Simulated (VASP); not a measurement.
Cost and result of VASP (PAW) for the bulk modulus of Cu (fcc). Static lattice, third-order Birch-Murnaghan fit over five volumes. The cost counts the five points of the equation of state, each on the mesh and cut-off of its row, so the ratios hold those differences too. With PBE it took about 60 core-seconds. The timings are rough (shared machines, no repeats); factors under 2 mean little.

Measured: 144 GPa at 0 K (as given by Daniel Mejia-Rodriguez et al., Physical Review B (2018), arXiv:1807.09216; 0 K value with the zero-point phonon effect removed).

```tsv
level	k-mesh	cut-off (eV)	bulk modulus (GPa)	error (%)	cost over PBE
PBEsol	17×17×17	520	166	+14.8	within a factor of 2
PBE	17×17×17	520	140	-3.2	reference
LDA	18×18×18	520	183	+26.7	within a factor of 2
r2SCAN	17×17×17	520	162	+12.3	about 6 times
```

Of these levels, only PBE lies within 5 % of the measurement.

SCAN is left out: its energies scatter too much around the fitted curve for a reliable bulk modulus.

The compound is Cu in the fcc structure.
